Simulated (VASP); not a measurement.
# LiPb (P4/mmm) in VASP: notebook

Runs on LiPb. Level: r2SCAN. Tasks: single point.

All numbers are computed with VASP 6.6.1; they aren't measurements. Logs are shortened: lines on timing, memory, paths and dates and some standing lists are left out, and cuts for length are marked.

## Step 1: The cell of the first run

It takes space group P4/mmm (No. 123, tetragonal). Conventional cell: a = 3.610 Å, b = 3.610 Å, c = 3.346 Å, α = 90.00°, β = 90.00°, γ = 90.00°. Within 4.0 Å of Li (site symmetry 4/mmm) lie 8 Pb at 3.05 Å and 6 Li at 3.35 to 3.61 Å. Pb (site symmetry 4/mmm) has 8 Li at 3.05 Å and 6 Pb at 3.35 to 3.61 Å within 4.0 Å.

## Step 2: Single point, r2SCAN (strain +0.025 along x and y, -0.050 along z)

File POSCAR:

```
LiPb
1.0
    3.6100500000      0.0000000000      0.0000000000
    0.0000000000      3.6100500000      0.0000000000
    0.0000000000      0.0000000000      3.3459000000
Li Pb
1 1
Direct
    0.5000000000      0.5000000000      0.5000000000
    0.0000000000      0.0000000000      0.0000000000
```

File INCAR.step1:

```
SYSTEM = LiPb
  PREC = Accurate
  ENCUT = 520
  ISMEAR = 0
  SIGMA = 0.15
  LREAL = .FALSE.
  LASPH = .TRUE.
  NELM = 60
  NBANDS = 16
  GGA = PE
  ALGO = Normal
  EDIFF = 1E-4
  LWAVE = .TRUE.
  LCHARG = .FALSE.
```

File INCAR.step2:

```
SYSTEM = LiPb
  PREC = Accurate
  ENCUT = 520
  EDIFF = 1E-6
  ISMEAR = 0
  SIGMA = 0.15
  LREAL = .FALSE.
  LASPH = .TRUE.
  NELM = 60
  ALGO = Normal
  ISIF = 2
  LWAVE = .FALSE.
  LCHARG = .TRUE.
  METAGGA = R2SCAN
  LMIXTAU = .TRUE.
  LELF = .TRUE.
  LVHAR = .TRUE.
  NBANDS = 16
  ISTART = 1
```

File KPOINTS:

```
Automatic mesh
0
G
  14 14 14
  0 0 0
```

Potentials or basis: VASP PAW PBE potentials, release 64 (Li_sv, Pb_d).

Run with:

```sh
$ cat potpaw_PBE.64/Li_sv/POTCAR potpaw_PBE.64/Pb_d/POTCAR > POTCAR
$ cp INCAR.step1 INCAR
$ mpirun -np 1 vasp_std > vasp.out
$ cp INCAR.step2 INCAR
$ mpirun -np 1 vasp_std > vasp.out
```

OUTCAR:

```text
SYSTEM = LiPb
   PREC = Accurate
   ENCUT = 520
   EDIFF = 1E-6
   ISMEAR = 0
   LREAL = .FALSE.
   LASPH = .TRUE.
   NELM = 60
   ISIF = 2
   METAGGA = R2SCAN
   ISTART = 1

 ion  position               nearest neighbor table
   1  0.500  0.500  0.500-   2 3.05   2 3.05   2 3.05   2 3.05   2 3.05   2 3.05   2 3.05   2 3.05

   2  0.000  0.000  0.000-   1 3.05   1 3.05   1 3.05   1 3.05   1 3.05   1 3.05   1 3.05   1 3.05

  LATTYP: Found a simple tetragonal cell.
 ALAT       =     3.6100500000
 C/A-ratio  =     0.9268292683

  Lattice vectors:

 A1 = (   3.6100500000,   0.0000000000,   0.0000000000)
 A2 = (   0.0000000000,   3.6100500000,   0.0000000000)
 A3 = (   0.0000000000,   0.0000000000,   3.3459000000)

Analysis of symmetry for initial positions (statically):
=====================================================================
 Subroutine PRICEL returns:
 Original cell was already a primitive cell.

 Routine SETGRP: Setting up the symmetry group for a
 simple tetragonal supercell.

 Subroutine GETGRP returns: Found 16 space group operations
 (whereof 16 operations were pure point group operations)
 out of a pool of 16 trial point group operations.

The static configuration has the point symmetry D_4h.

Analysis of symmetry for dynamics (positions and initial velocities):
=====================================================================
 Subroutine PRICEL returns:
 Original cell was already a primitive cell.

 Routine SETGRP: Setting up the symmetry group for a
 simple tetragonal supercell.

 Subroutine GETGRP returns: Found 16 space group operations
 (whereof 16 operations were pure point group operations)
 out of a pool of 16 trial point group operations.

The dynamic configuration has the point symmetry D_4h.

 Subroutine INISYM returns: Found 16 space group operations
 (whereof 16 operations are pure point group operations),
 and found     1 'primitive' translations

----------------------------------------------------------------------------------------

                                     Primitive cell

  volume of cell :      43.6053

  direct lattice vectors                    reciprocal lattice vectors
     3.610050000  0.000000000  0.000000000     0.277004474  0.000000000  0.000000000
     0.000000000  3.610050000  0.000000000     0.000000000  0.277004474  0.000000000
     0.000000000  0.000000000  3.345900000     0.000000000  0.000000000  0.298873248

  length of vectors
     3.610050000  3.610050000  3.345900000     0.277004474  0.277004474  0.298873248

  position of ions in fractional coordinates (direct lattice)
     0.500000000  0.500000000  0.500000000
     0.000000000  0.000000000  0.000000000

  ion indices of the primitive-cell ions
   primitive index   ion index
                 1           1
                 2           2

----------------------------------------------------------------------------------------

 KPOINTS: Automatic mesh

Automatic generation of k-mesh.
 Grid dimensions read from file:
 generate k-points for:   14   14   14

 Generating k-lattice:

  Cartesian coordinates                     Fractional coordinates (reciprocal lattice)
     0.019786034  0.000000000  0.000000000     0.071428571  0.000000000  0.000000000
     0.000000000  0.019786034  0.000000000     0.000000000  0.071428571  0.000000000
     0.000000000  0.000000000  0.021348089     0.000000000  0.000000000  0.071428571

  Length of vectors
     0.019786034  0.019786034  0.021348089

  Shift w.r.t. Gamma in fractional coordinates (k-lattice)
     0.000000000  0.000000000  0.000000000

 Subroutine IBZKPT returns following result:
 ===========================================

 Found    288 irreducible k-points:

 Following reciprocal coordinates:
            Coordinates               Weight
  0.000000  0.000000  0.000000      1.000000
  0.071429  0.000000  0.000000      4.000000
  0.142857  0.000000  0.000000      4.000000
  0.214286  0.000000  0.000000      4.000000
  0.285714  0.000000  0.000000      4.000000
  0.357143  0.000000  0.000000      4.000000
[... 16 lines left out ...]
  0.285714  0.214286  0.000000      8.000000
  0.357143  0.214286  0.000000      8.000000
 [... further k-points ...]
   k-points           NKPTS =    288   k-points in BZ     NKDIM =    288   number of bands    NBANDS=     16
   number of dos      NEDOS =    301   number of ions     NIONS =      2
   total plane-waves  NPLWV =  21952
   dimension x,y,z NGX =    28 NGY =   28 NGZ =   28
   dimension x,y,z NGXF=    56 NGYF=   56 NGZF=   56
   ions per type =               1   1
   NGX,Y,Z   is equivalent  to a cutoff of  12.89, 12.89, 13.91 a.u.
   NGXF,Y,Z  is equivalent  to a cutoff of  25.79, 25.79, 27.82 a.u.
 SYSTEM =  LiPb
   PREC   = accura    normal or accurate (medium, high low for compatibility)
   ISTART =      1    job   : 0-new  1-cont  2-samecut
   ICHARG =      0    charge: 1-file 2-atom 10-const
   ISPIN  =      1    spin polarized calculation?
   LNONCOLLINEAR =      F non collinear calculations
   LSORBIT =      F    spin-orbit coupling
   LASPH  =      T    aspherical Exc in radial PAW
   ENCUT  =  520.0 eV  38.22 Ry    6.18 a.u.   6.71  6.71  6.22*2*pi/ulx,y,z
   NELM   =     60;   NELMIN=  2; NELMDL=  0     # of ELM steps
   EDIFF  = 0.1E-05   stopping-criterion for ELM
   LREAL  =      F    real-space projection
   EDIFFG = 0.1E-04   stopping-criterion for IOM
   NSW    =      0    number of steps for IOM
   IBRION =     -1    ionic relax: 0-MD 1-quasi-New 2-CG
   NFREE  =      0    steps in history (QN), initial steepest desc. (CG)
   ISIF   =      2    stress and relaxation
   ISYM   =      2    0-nonsym 1-usesym 2-fastsym
   POTIM  = 0.5000    time-step for ionic-motion
   TEBEG  =    0.0;   TEEND  =   0.0 temperature during run
   PSTRESS=    0.0 pullay stress
   NELECT =      17.0000    total number of electrons
   NUPDOWN=      -1.0000    fix difference up-down
   EMIN   =  10.00;   EMAX   =-10.00  energy-range for DOS
   EFERMI =   0.00;   METHOD = LEGACY
   ISMEAR =     0;   SIGMA  =   0.15  broadening in eV -4-tet -1-fermi 0-gaus
   EFERMI_NEDOS =   21; number of points for ismear=-14 and -15
   IALGO  =     38    algorithm
   IMIX   =      4    mixing-type and parameters
     AMIX     =   0.40;   BMIX     =  1.00
     AMIX_MAG =   1.60;   BMIX_MAG =  1.00
  volume/ion in A,a.u.               =      21.80       147.13
  Fermi-wavevector in a.u.,A,eV,Ry     =   1.195945  2.260009 19.460213  1.430285
  Thomas-Fermi vector in A             =   2.331898
   LORBIT       =      0    0 simple, 1 ext, 2 COOP (PROOUT), +10 PAW based schemes
   METAGGA = R2SCAN    functional components
   LHFCALC =     F    Hartree Fock is set to
   AEXX    =    0.0000 exact exchange contribution
   IVDW    =     0    specifies the selected vdW correction
   LEPSILON=     F    determine dielectric tensor
   LRPA    =     F    only Hartree local field effects (RPA)
 non-spin polarized calculation
 Gauss-broadening in eV      SIGMA  =   0.15
  energy-cutoff  :      520.00
  volume of cell :       43.61
 maximum number of plane-waves:      1194
 NGX is ok and might be reduce to    28
   NGX = 13   NGY = 13   NGZ = 13

 number of electron      16.9999999 magnetization

 Free energy of the ion-electron system (eV)
  ---------------------------------------------------
  ext. energy  EPLUGINS =         0.00000000
  ---------------------------------------------------
  free energy    TOTEN  =       -59.31257424 eV

  energy without entropy =      -59.30489312  energy(sigma->0) =      -59.30873368

 E-fermi :   5.6801     XC(G=0): -10.2562

 val. band max:        5.6791752083   @ k =   0.1429   0.0000   0.2143
 cond. band min:       5.6973760747   @ k =   0.2857   0.2857   0.4286
 fundamental gap:      0.0182008664
 Fermi energy:         5.6800853432

 k-point     1 :       0.0000    0.0000    0.0000
  band No.  band energies     occupation
      1     -42.8682      2.00000
      2     -11.9191      2.00000
      3     -11.8104      2.00000
      4     -11.5913      2.00000
      5     -11.5541      2.00000
      6     -11.5541      2.00000
[... 8 lines left out ...]
     15      19.2561      0.00000
     16      20.3821      0.00000

 k-point     2 :       0.0714    0.0000    0.0000
  band No.  band energies     occupation
      1     -42.8682      2.00000
      2     -11.9165      2.00000
      3     -11.8024      2.00000
      4     -11.5951      2.00000
      5     -11.5574      2.00000
      6     -11.5538      2.00000
[... 8 lines left out ...]
     15      19.0275      0.00000
     16      20.0600      0.00000

 k-point     3 :       0.1429    0.0000    0.0000
  band No.  band energies     occupation
      1     -42.8680      2.00000
      2     -11.9104      2.00000
      3     -11.7792      2.00000
      4     -11.6055      2.00000
      5     -11.5666      2.00000
      6     -11.5530      2.00000
[... 8 lines left out ...]
     15      18.4787      0.00000
     16      19.1883      0.00000

 k-point     4 :       0.2143    0.0000    0.0000
  band No.  band energies     occupation
      1     -42.8678      2.00000
      2     -11.9036      2.00000
      3     -11.7438      2.00000
      4     -11.6204      2.00000
      5     -11.5798      2.00000
      6     -11.5518      2.00000
[... 8 lines left out ...]
     15      17.8722      0.00000
     16      18.0782      0.00000
[... 324 lines left out ...]
 k-point    22 :       0.2143    0.2143    0.0000
  band No.  band energies     occupation
      1     -42.8675      2.00000
      2     -11.8787      2.00000
      3     -11.6835      2.00000
      4     -11.6526      2.00000
      5     -11.5779      2.00000
      6     -11.5763      2.00000
[... 8 lines left out ...]
     15      17.5884      0.00000
     16      18.3544      0.00000

 k-point    23 :       0.2857    0.2143    0.0000
  band No.  band energies     occupation
      1     -42.8673      2.00000
      2     -11.8689      2.00000
      3     -11.6708      2.00000
      4     -11.6449      2.00000
      5     -11.5916      2.00000
      6     -11.5756      2.00000
[... 8 lines left out ...]
     15      17.7437      0.00000
     16      18.4366      0.00000

 k-point    24 :       0.3571    0.2143    0.0000
  band No.  band energies     occupation
      1     -42.8671      2.00000
      2     -11.8617      2.00000
      3     -11.6872      2.00000
      4     -11.6086      2.00000
      5     -11.6045      2.00000
      6     -11.5742      2.00000
[... 8 lines left out ...]
     15      17.5179      0.00000
     16      19.7465      0.00000

 [... further k-points ...]

------------------------ aborting loop because EDIFF is reached ----------------------------------------

  FORCE on cell =-STRESS in cart. coord.  units (eV):
  Direction    XX          YY          ZZ          XY          YZ          ZX
  --------------------------------------------------------------------------------------
  -------------------------------------------------------------------------------------
  Total       -0.1244281     -0.1244281      0.7180347      0.0000000      0.0000000     -0.0000000
  in kB       -4.5718263     -4.5718263     26.3825409      0.0000000      0.0000000     -0.0000000
  external PRESSURE =       5.7462961 kB  Pullay stress =       0.0000000 kB

 VOLUME and BASIS-vectors are now :
 -----------------------------------------------------------------------------
  energy-cutoff  :      520.00
  volume of cell :       43.61
      direct lattice vectors                 reciprocal lattice vectors
     3.610050000  0.000000000  0.000000000     0.277004474  0.000000000  0.000000000
     0.000000000  3.610050000  0.000000000     0.000000000  0.277004474  0.000000000
     0.000000000  0.000000000  3.345900000     0.000000000  0.000000000  0.298873248

 POSITION                                       TOTAL-FORCE (eV/Angst)
 -----------------------------------------------------------------------------------
      1.80503      1.80503      1.67295         0.000000      0.000000      0.000000
      0.00000      0.00000      0.00000         0.000000      0.000000      0.000000
 -----------------------------------------------------------------------------------
    total drift:                                0.000000      0.000000      0.000000

  FREE ENERGIE OF THE ION-ELECTRON SYSTEM (eV)
  ---------------------------------------------------
  free  energy   TOTEN  =       -59.3125742404 eV

  energy  without entropy=      -59.3048931164  energy(sigma->0) =      -59.30873368
```

Wall time 12 min (1 thread of Oxide Virtual Turin-like, shared host); peak memory 0.28 GiB.

What came out:

```
Free energy            : -59.3126 eV
Band gap on the k mesh : zero (an odd number of electrons rules out a gap without spin polarisation)
```

Caveat: the cell differs from its parent crystal (strain +0.025 along x and y, -0.050 along z); the cutoff is under 1.25 times the usual one of these potentials, so pressure, stress and relaxed cells hold a basis-set (Pulay) error; the PAW data sets were made with another functional, which shifts forces and pressure a little; spin-orbit coupling is left out, which moves the levels of the heavy elements.

## Step 3: Single point, r2SCAN (strain +0.050 along x and y, -0.050 along z)

File POSCAR:

```
LiPb
1.0
    3.6981000000      0.0000000000      0.0000000000
    0.0000000000      3.6981000000      0.0000000000
    0.0000000000      0.0000000000      3.3459000000
Li Pb
1 1
Direct
    0.5000000000      0.5000000000      0.5000000000
    0.0000000000      0.0000000000      0.0000000000
```

File INCAR.step1:

```
ALGO = Normal ; EDIFF = 1E-4
ENCUT = 520 ; GGA = PE
ISMEAR = 0 ; LASPH = True
LCHARG = False ; LREAL = False
LWAVE = True ; NBANDS = 16
NELM = 100 ; PREC = Accurate
SIGMA = 0.15
```

File INCAR.step2:

```
ALGO = Normal ; EDIFF = 1E-6
ENCUT = 520 ; ISIF = 2
ISMEAR = 0 ; ISTART = 1
LASPH = True ; LCHARG = False
LMIXTAU = True ; LREAL = False
LWAVE = False ; METAGGA = R2SCAN
NBANDS = 16 ; NELM = 100
PREC = Accurate ; SIGMA = 0.15
```

File KPOINTS:

```
k-points
0
Gamma
  14 14 14
```

Potentials or basis: VASP PAW PBE potentials, release 64 (Li_sv, Pb_d).

Run with:

```sh
$ cat potpaw_PBE.64/Li_sv/POTCAR potpaw_PBE.64/Pb_d/POTCAR > POTCAR
$ cp INCAR.step1 INCAR
$ mpirun -np 1 vasp_std > vasp.out
$ cp INCAR.step2 INCAR
$ mpirun -np 1 vasp_std > vasp.out
```

Run time: 13 min. Hardware: 1 thread of Oxide Virtual Turin-like, shared host; peak memory 0.29 GiB.

The run converged. Its results:

```yaml
Free_energy: -59.2988 eV
Band_gap_on_the_k_mesh: zero (an odd number of electrons rules out a gap without spin polarisation)
```

Levels at points of the mesh, in eV from the Fermi level:
```
           k point  band 5  band 6  band 7  band 8  band 9  band 10  band 11  band 12  band 13  band 14
(0.00, 0.00, 0.00)  -17.20  -17.20  -10.95    1.63    1.63     4.06     5.25     6.07     8.25    12.89
(0.50, 0.00, 0.00)  -17.25  -17.20   -9.64   -4.13    3.64     6.11     6.29     7.06     8.49     9.31
(0.50, 0.50, 0.00)  -17.25  -17.14   -8.19   -3.08   -3.08     2.25     7.74    10.44    10.96    10.96
(0.00, 0.00, 0.50)  -17.23  -17.17   -8.76   -4.04    4.42     4.42     5.77     7.61     7.61     8.52
(0.50, 0.00, 0.50)  -17.29  -17.06   -7.27   -3.01   -2.48     2.85     6.07     8.80     8.86     9.12
(0.50, 0.50, 0.50)  -17.13  -17.04   -5.92   -1.27   -0.40    -0.40     2.66     2.97     2.97     7.08
```

Caveat: the cell differs from its parent crystal (strain +0.050 along x and y, -0.050 along z); the cutoff is under 1.25 times the usual one of these potentials, so pressure, stress and relaxed cells hold a basis-set (Pulay) error; the PAW data sets were made with another functional, which shifts forces and pressure a little; spin-orbit coupling is left out, which moves the levels of the heavy elements.
